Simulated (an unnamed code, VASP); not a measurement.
# CuI (Marshite) in two plane-wave programs, part 2 of 2

Wanted: the spread between two codes on one cell, functional and k mesh. The cell is taken from a series of runs on this material, whose earlier steps may have relaxed, scaled, displaced or heated it; both programs get it as it stands.

VASP 6.6.1 and the unnamed code.

So far: Set-up; VASP: relaxation of cell and atoms, PBE with D4.

**3. The unnamed code: relaxation of cell and atoms, PBE with D4**

Level of this step: the unnamed code beside VASP: Kohn-Sham DFT, plane waves, PBE with D4 (unnamed code).

The unnamed code runs on its default PAW (the set named soft_2) files.

The same cell, functional, mesh and smearing now go to the unnamed code, which takes its cutoff from its data sets.

input.yaml

```yaml
crystal:
  lattice:
    - [0.0, 3.0315, 3.0315]
    - [3.0315, 0.0, 3.0315]
    - [3.0315, 3.0315, 0.0]
  atoms:
    - { symbol: Cu, position: [0.25, 0.25, 0.25], spin: 0.6 }
    - { symbol: I, position: [0.0, 0.0, 0.0] }
magnetization:
  spin_polarized: true
kpoints:
  mp_grid: { grid: [8, 8, 8] }
scf:
  occupations: { method: fermi_dirac, width: 0.05 }
hamiltonian:
  xc: pbe
  pseudopotentials: { kind: paw }
  dispersion: d4
relax:
  f_tol: 0.01
  max_steps: 60
  cell: { stress_tol: 0.02 }
output:
  forces: true
  stress: true
```

On the command line:

```bash
$ dft run input.yaml --threads 4 --pin off --max-ram 8192MiB --backend cpu --events-out ev --progress --plain --runs-dir out
```

Numbers of over 12 decimals in the logs are rounded to 6 here.

Log:

```text
Engine: dft, x86_64-unknown-linux-gnu
Pseudopotentials: kind: paw
Pseudopotential: Cu, paw, valence charge 19, recommended cutoff 420 eV (normal), Cu.paw
Pseudopotential: I, paw, valence charge 17, recommended cutoff 420 eV (normal), I.paw
Functional definition: PBE
  parameter kappa = 0.804
  parameter beta = 0.066725
  exchange = pbe_x(kappa = kappa, mu = beta*pi^2/3)
  correlation = pbe_c(beta = beta)
Crystal: 2 atoms, lattice volume = 55.719 Å³
Basis set: ecut = 420 eV, 1067 PW (Γ), exchange–correlation on 60×60×60 points (8 copies of the dense FFT grid, shifted against one another)
Bands: 23, of which v1, the nominal top of the filled ones, is band 18 counted from 1 (17 counted from 0)
Symmetry: 24 space group operations
Space group: F-43m (ITA 216), of the structure as read, at distance tolerance 3.8e-5 Å
Magnetic group: BNS 216.74 (UNI 1576), of the structure as read, at distance tolerance 3.8e-5 Å
k-points: 29 of 512 (time reversal used)
Non-local potential: Cu, projectors of the file, l = 0: 3, l = 1: 2, l = 2: 3, l = 3: 1
Non-local potential: I, projectors of the file, l = 0: 2, l = 1: 2, l = 2: 2, l = 3: 2
PAW form: soft (Blöchl's): semilocal exchange-correlation on the pseudo side does not see the compensation charge
PAW one-centre angular grid: Cu, 590 points (default); XC on 64 Gauss nodes
PAW one-centre angular grid: I, 590 points (default); XC on 64 Gauss nodes
Initial density: superposition of atomic densities (chi_scale 0.1, normalization cell, long waves kept (reshape's long-wave potential 0.00 eV rms))
Starting moments: Σ|m| = 0.6 μB on 1 of 2 sites
Initial wavefunctions: pseudopotential atomic-orbital guess
Functional: x = pbe(κ = 0.804, μ = 0.219515), c = pbe(β = 0.066725)
SCF iter   1: F=—  HF=-14139.999682 eV  |F-HF|=—  |Δ(HF+E_count)|=         —  Δρ=7.39e-2 (↑1.56e-2 ↓7.39e-2)  dr2=3.46e0  dr2_m=7.06e-1  M=0.000 μB ∫|m|=0.065 μB  β_m=0.30  ethr=3.10e-3  ⟨swp⟩=5.9  Hψ=6197  notcnv=0
preconditioner: auto → none  [insulator: Δε(μ)=1.431 eV  Ē_g=10.796 eV  σ=0.050 eV  W_gap=1.00  n_scr=14 (ndim 8)  ℏωp=21.1 eV  f_vac=0.154  D(μ)=0.00/eV (n_scr^D=0)  ε∞_Penn≈4.8]
SCF iter   2: F=—  HF=-14139.164013 eV  |F-HF|=—  |Δ(HF+E_count)|=   8.36e-1  Δρ=4.40e-2 (↑4.40e-2 ↓1.20e-2)  dr2=4.54e-1  dr2_m=3.31e-1  M=0.000 μB ∫|m|=0.080 μB  β_m=0.30  ethr=3.10e-3  ⟨swp⟩=3.1  Hψ=3289  notcnv=0  defer=56
SCF iter   3: F=—  HF=-14139.068092 eV  |F-HF|=—  |Δ(HF+E_count)|=   9.59e-2  Δρ=2.33e-2 (↑1.59e-2 ↓2.33e-2)  dr2=9.58e-2  dr2_m=1.85e-1  M=0.000 μB ∫|m|=0.052 μB  β_m=0.30  ethr=1.26e-3  ⟨swp⟩=2.1  Hψ=2433  notcnv=0  defer=52
SCF iter   4: F=—  HF=-14139.072332 eV  |F-HF|=—  |Δ(HF+E_count)|=   4.24e-3  Δρ=1.69e-2 (↑1.69e-2 ↓1.09e-2)  dr2=1.61e-2  dr2_m=9.65e-2  M=0.000 μB ∫|m|=0.043 μB  β_m=0.30  ethr=2.66e-4  ⟨swp⟩=3.0  Hψ=2326  notcnv=0  defer=53
SCF iter   5: F=—  HF=-14139.090223 eV  |F-HF|=—  |Δ(HF+E_count)|=   1.79e-2  Δρ=1.04e-2 (↑9.75e-3 ↓1.04e-2)  dr2=3.03e-4  dr2_m=5.20e-2  M=0.000 μB ∫|m|=0.032 μB  β_m=0.30  ethr=4.47e-5  ⟨swp⟩=2.0  Hψ=2493  notcnv=0  defer=54
SCF iter   6: F=—  HF=-14139.093889 eV  |F-HF|=—  |Δ(HF+E_count)|=   3.67e-3  Δρ=8.71e-3 (↑8.71e-3 ↓6.07e-3)  dr2=2.71e-3  dr2_m=2.79e-2  M=0.000 μB ∫|m|=0.025 μB  β_m=0.30  ethr=8.43e-7  ⟨swp⟩=2.9  Hψ=2554  notcnv=0  defer=54
SCF iter   7: F=—  HF=-14139.095108 eV  |F-HF|=—  |Δ(HF+E_count)|=   1.22e-3  Δρ=5.68e-3 (↑5.68e-3 ↓5.21e-3)  dr2=7.93e-5  dr2_m=1.51e-2  M=0.000 μB ∫|m|=0.019 μB  β_m=0.30  ethr=8.43e-7  ⟨swp⟩=2.5  Hψ=2129  notcnv=0  defer=54
Mixer restart at iter 7: flushing history
spin-set hold released at iteration 7 (site moments contracting): the magnetisation degrees of freedom join the quasi-Newton model from the next iteration; the mixer history was flushed
SCF iter   8: F=—  HF=-14139.095912 eV  |F-HF|=—  |Δ(HF+E_count)|=   8.04e-4  Δρ=4.06e-3 (↑4.06e-3 ↓3.97e-3)  dr2=6.48e-6  dr2_m=8.22e-3  M=0.000 μB ∫|m|=0.015 μB  β_m=0.65  ethr=2.20e-7  ⟨swp⟩=2.0  Hψ=1735  notcnv=0  defer=54
SCF iter   9: F=—  HF=-14139.097299 eV  |F-HF|=—  |Δ(HF+E_count)|=   1.39e-3  Δρ=1.17e-3 (↑1.17e-3 ↓1.03e-3)  dr2=1.74e-3  dr2_m=3.58e-6  M=-0.000 μB ∫|m|=0.002 μB  β_m=0.43  ethr=1.80e-8  ⟨swp⟩=3.5  Hψ=2884  notcnv=0  defer=54
SCF iter  10: F=—  HF=-14139.096882 eV  |F-HF|=—  |Δ(HF+E_count)|=   4.17e-4  Δρ=9.96e-5 (↑7.29e-5 ↓9.96e-5)  dr2=4.44e-6  dr2_m=2.32e-6  M=-0.000 μB ∫|m|=0.002 μB  β_m=0.66  ethr=1.80e-8  ⟨swp⟩=3.8  Hψ=2951  notcnv=0  defer=54
SCF iter  11: F=—  HF=-14139.096900 eV  |F-HF|=—  |Δ(HF+E_count)|=   1.78e-5  Δρ=5.46e-5 (↑2.67e-5 ↓5.46e-5)  dr2=8.06e-7  dr2_m=6.29e-7  M=-0.000 μB ∫|m|=0.001 μB  β_m=0.83  ethr=1.23e-8  ⟨swp⟩=2.1  Hψ=1806  notcnv=0  defer=54
SCF iter  12: F=—  HF=-14139.096901 eV  |F-HF|=—  |Δ(HF+E_count)|=   1.54e-6  Δρ=9.49e-6 (↑9.49e-6 ↓4.09e-6)  dr2=2.87e-8  dr2_m=1.44e-8  M=-0.000 μB ∫|m|=0.000 μB  β_m=0.85  ethr=2.78e-10  ⟨swp⟩=3.1  Hψ=5147  notcnv=0
[...]
relax step   1: F+E_penalty+E_count = -14139.09690143 eV  Δ(F+E_penalty+E_count) = +0.000e0 eV  max|allowed force component| = 5.551e-17 eV/Å  Δτ_max = 0.0000 Å  P = -1.951 GPa  Ω = 55.719 Å³  (15 SCF iters, dr2 threshold 1.00e-7 eV, accepted)
[...]
relax step   2: F+E_penalty+E_count = -14139.11390839 eV  Δ(F+E_penalty+E_count) = -1.701e-2 eV  max|allowed force component| = 1.937e-17 eV/Å  Δτ_max = 0.0000 Å  P = -0.016 GPa  Ω = 53.192 Å³  energy of the carried Pulay correction = +7.257e-4 eV  (9 SCF iters, dr2 threshold 2.00e-7 eV, accepted)
[...]
relax step   3: F+E_penalty+E_count = -14139.11310445 eV  Δ(F+E_penalty+E_count) = +8.039e-4 eV  max|allowed force component| = 1.865e-17 eV/Å  Δτ_max = 0.0000 Å  P = -0.008 GPa  Ω = 53.192 Å³  stress off target by 7.65e-3 GPa  SCF on the basis re-selected at this cell (its energy is not comparable with the rows above)  (7 SCF iters)
basis re-selected at this cell: Δ(F+E_penalty+E_count) = +8.039e-4 eV, ΔP = +0.008 GPa vs the last step (what re-selecting the basis moved, of the pressure what is left beyond the Pulay correction that the steps carried, after the strain that the cell walked since its last selection, with what the two solves' SCF thresholds leave and, on support functions, any second-order correction that the steps lacked; it is no m [...]
SCF converged after 7 iterations
Magnetization: 0.0000 μB (18.0000 up, 18.0000 down)
Absolute magnetization: 0.0000 μB (∫|ρ↑−ρ↓|, with the PAW one-centre terms)
Spin contamination: 0.0000 ħ² per cell (⟨S²⟩ above its minimum at these occupations)
Per-site moments (μB) at R_I (Å): [(-1.3199932002322956e-9, 1.066334), (-2.9270964395613174e-9, 1.066334)]
Free energy (F): -14139.113104 eV
Harris-Foulkes:  -14139.113104 eV  (|F-HF|=0.00e0)
Internal energy: -14139.113104 eV  (E = F + TS)
E sigma→0 (E₀):  -14139.113104 eV
Entropy (-TS):   -0.000000 eV (-0.000 meV/atom)
Fermi energy:    9.507419 eV
--- Per-component energies (eV) ---
  E_band       = -848.645889
  E_kinetic    = 490.210161
  E_local      = -7511.431045  (includes V_loc(G=0)·N_el)
  E_nonlocal   = 312.750527
  E_hartree    = 3496.326401
  E_xc         = -215.819658
  E_vxc        = -241.851909  (∫ρ·V_xc dr)
  E_paw        = -6491.484144  (= ΣΔE_a)
  E_vpaw       = -890.976728  (= ΣTr[D̂ρ^β])
  E_aug_tail   = 0.000299  (compensation charges beyond the density's cutoff)
  E_ewald      = -4218.897457
  E_disp       = -0.768188  (pairwise vdW)
  E_smearing   = -0.000000  (= −TS)
  E_closure    = 0.000000  (closes the sum)
  Σ components = -14139.113104   (vs F -14139.113104, Δ=0.00e0)
--- Forces (eV/Å), atoms counted from 1 ---
  atom   1  Cu    -0.00000000    -0.00000000    -0.00000000
  atom   2  I      0.00000000    -0.00000000    -0.00000000
  max |Σ_I F_I| component: 5.78e-17 eV/Å
--- Stress (GPa, compression-positive) ---
       -0.007652      -0.000000       0.000000
       -0.000000      -0.007652      -0.000000
       -0.000000       0.000000      -0.007652
  P = ⅓ Tr σ = -0.0077 GPa (-0.077 kbar)
--- Relaxed structure (2 steps of the walk, 2 accepted, 1 SCFs on fresh bases) ---
  F+E_penalty+E_count = -14139.11310445 eV   max|allowed force component| = 1.865e-17 eV/Å   (the final SCF, on the basis selected at the relaxed cell)
  cell:  # Å, volume = 53.1920 Å³
    - [0, 2.984962, 2.984962]
    - [2.984962, 0, 2.984962]
    - [2.984962, 2.984962, 0]
  atoms:
    - { symbol: Cu, position: [0.25, 0.25, 0.25] }
    - { symbol: I, position: [0, 0, 0] }
```

Run time: 9.5 s. Hardware: 4 threads of Intel Xeon Platinum 8559C (Emerald Rapids), shared host; peak memory 0.48 GiB.

**4. Side by side**

Known differences besides the potentials themselves: the data sets hold 36 valence electrons in the unnamed code (on its default PAW (the set named soft_2) files) and 18 in VASP; the cutoff is 420 eV in the unnamed code and 600 eV in VASP; the unnamed code adds a Pulay correction to the stress that steers its cell, VASP none. Total energies have different zeros and are not compared.

Both answers:

| quantity | unnamed code | VASP | difference |
| --- | --- | --- | --- |
| volume (Å³) | 53.19 | 53.28 | -0.16 % |
| edge a after relaxation, in the typed setting (Å) | 4.221 | 4.224 | -0.05 % |

**5. Outcome**

```
difference in volume (relaxation of cell and atoms, PBE with D4) : -0.16 %
```

What this shows: The difference in volume is -0.16 % (relaxation of cell and atoms, PBE with D4), within the 1.2 % picked in this series as the mark of a large difference, as far as the stopping tolerances let one tell. The data sets hold unlike numbers of valence electrons (36 in the unnamed code and 18 in VASP), so part of the differences may come from the potentials. Such differences can come from data sets, numerical settings and the points named under the comparisons, not from the functional's error against experiment.

[Lines on the potential files, build, host, timing and source positions are cut from VASP's logs without a mark.]

[Logs are printed without paths, hosts, clocks, repeated set-up lines and the standing remarks that a program may print on its own settings, such as how far it seeks lower states.]

[Hosts, paths, dates, database ids (printed as entryN), source tags and the programs' standing remarks are cut or masked in the printed files.]

[VASP runs that did not converge can be left out without a line of their own.]
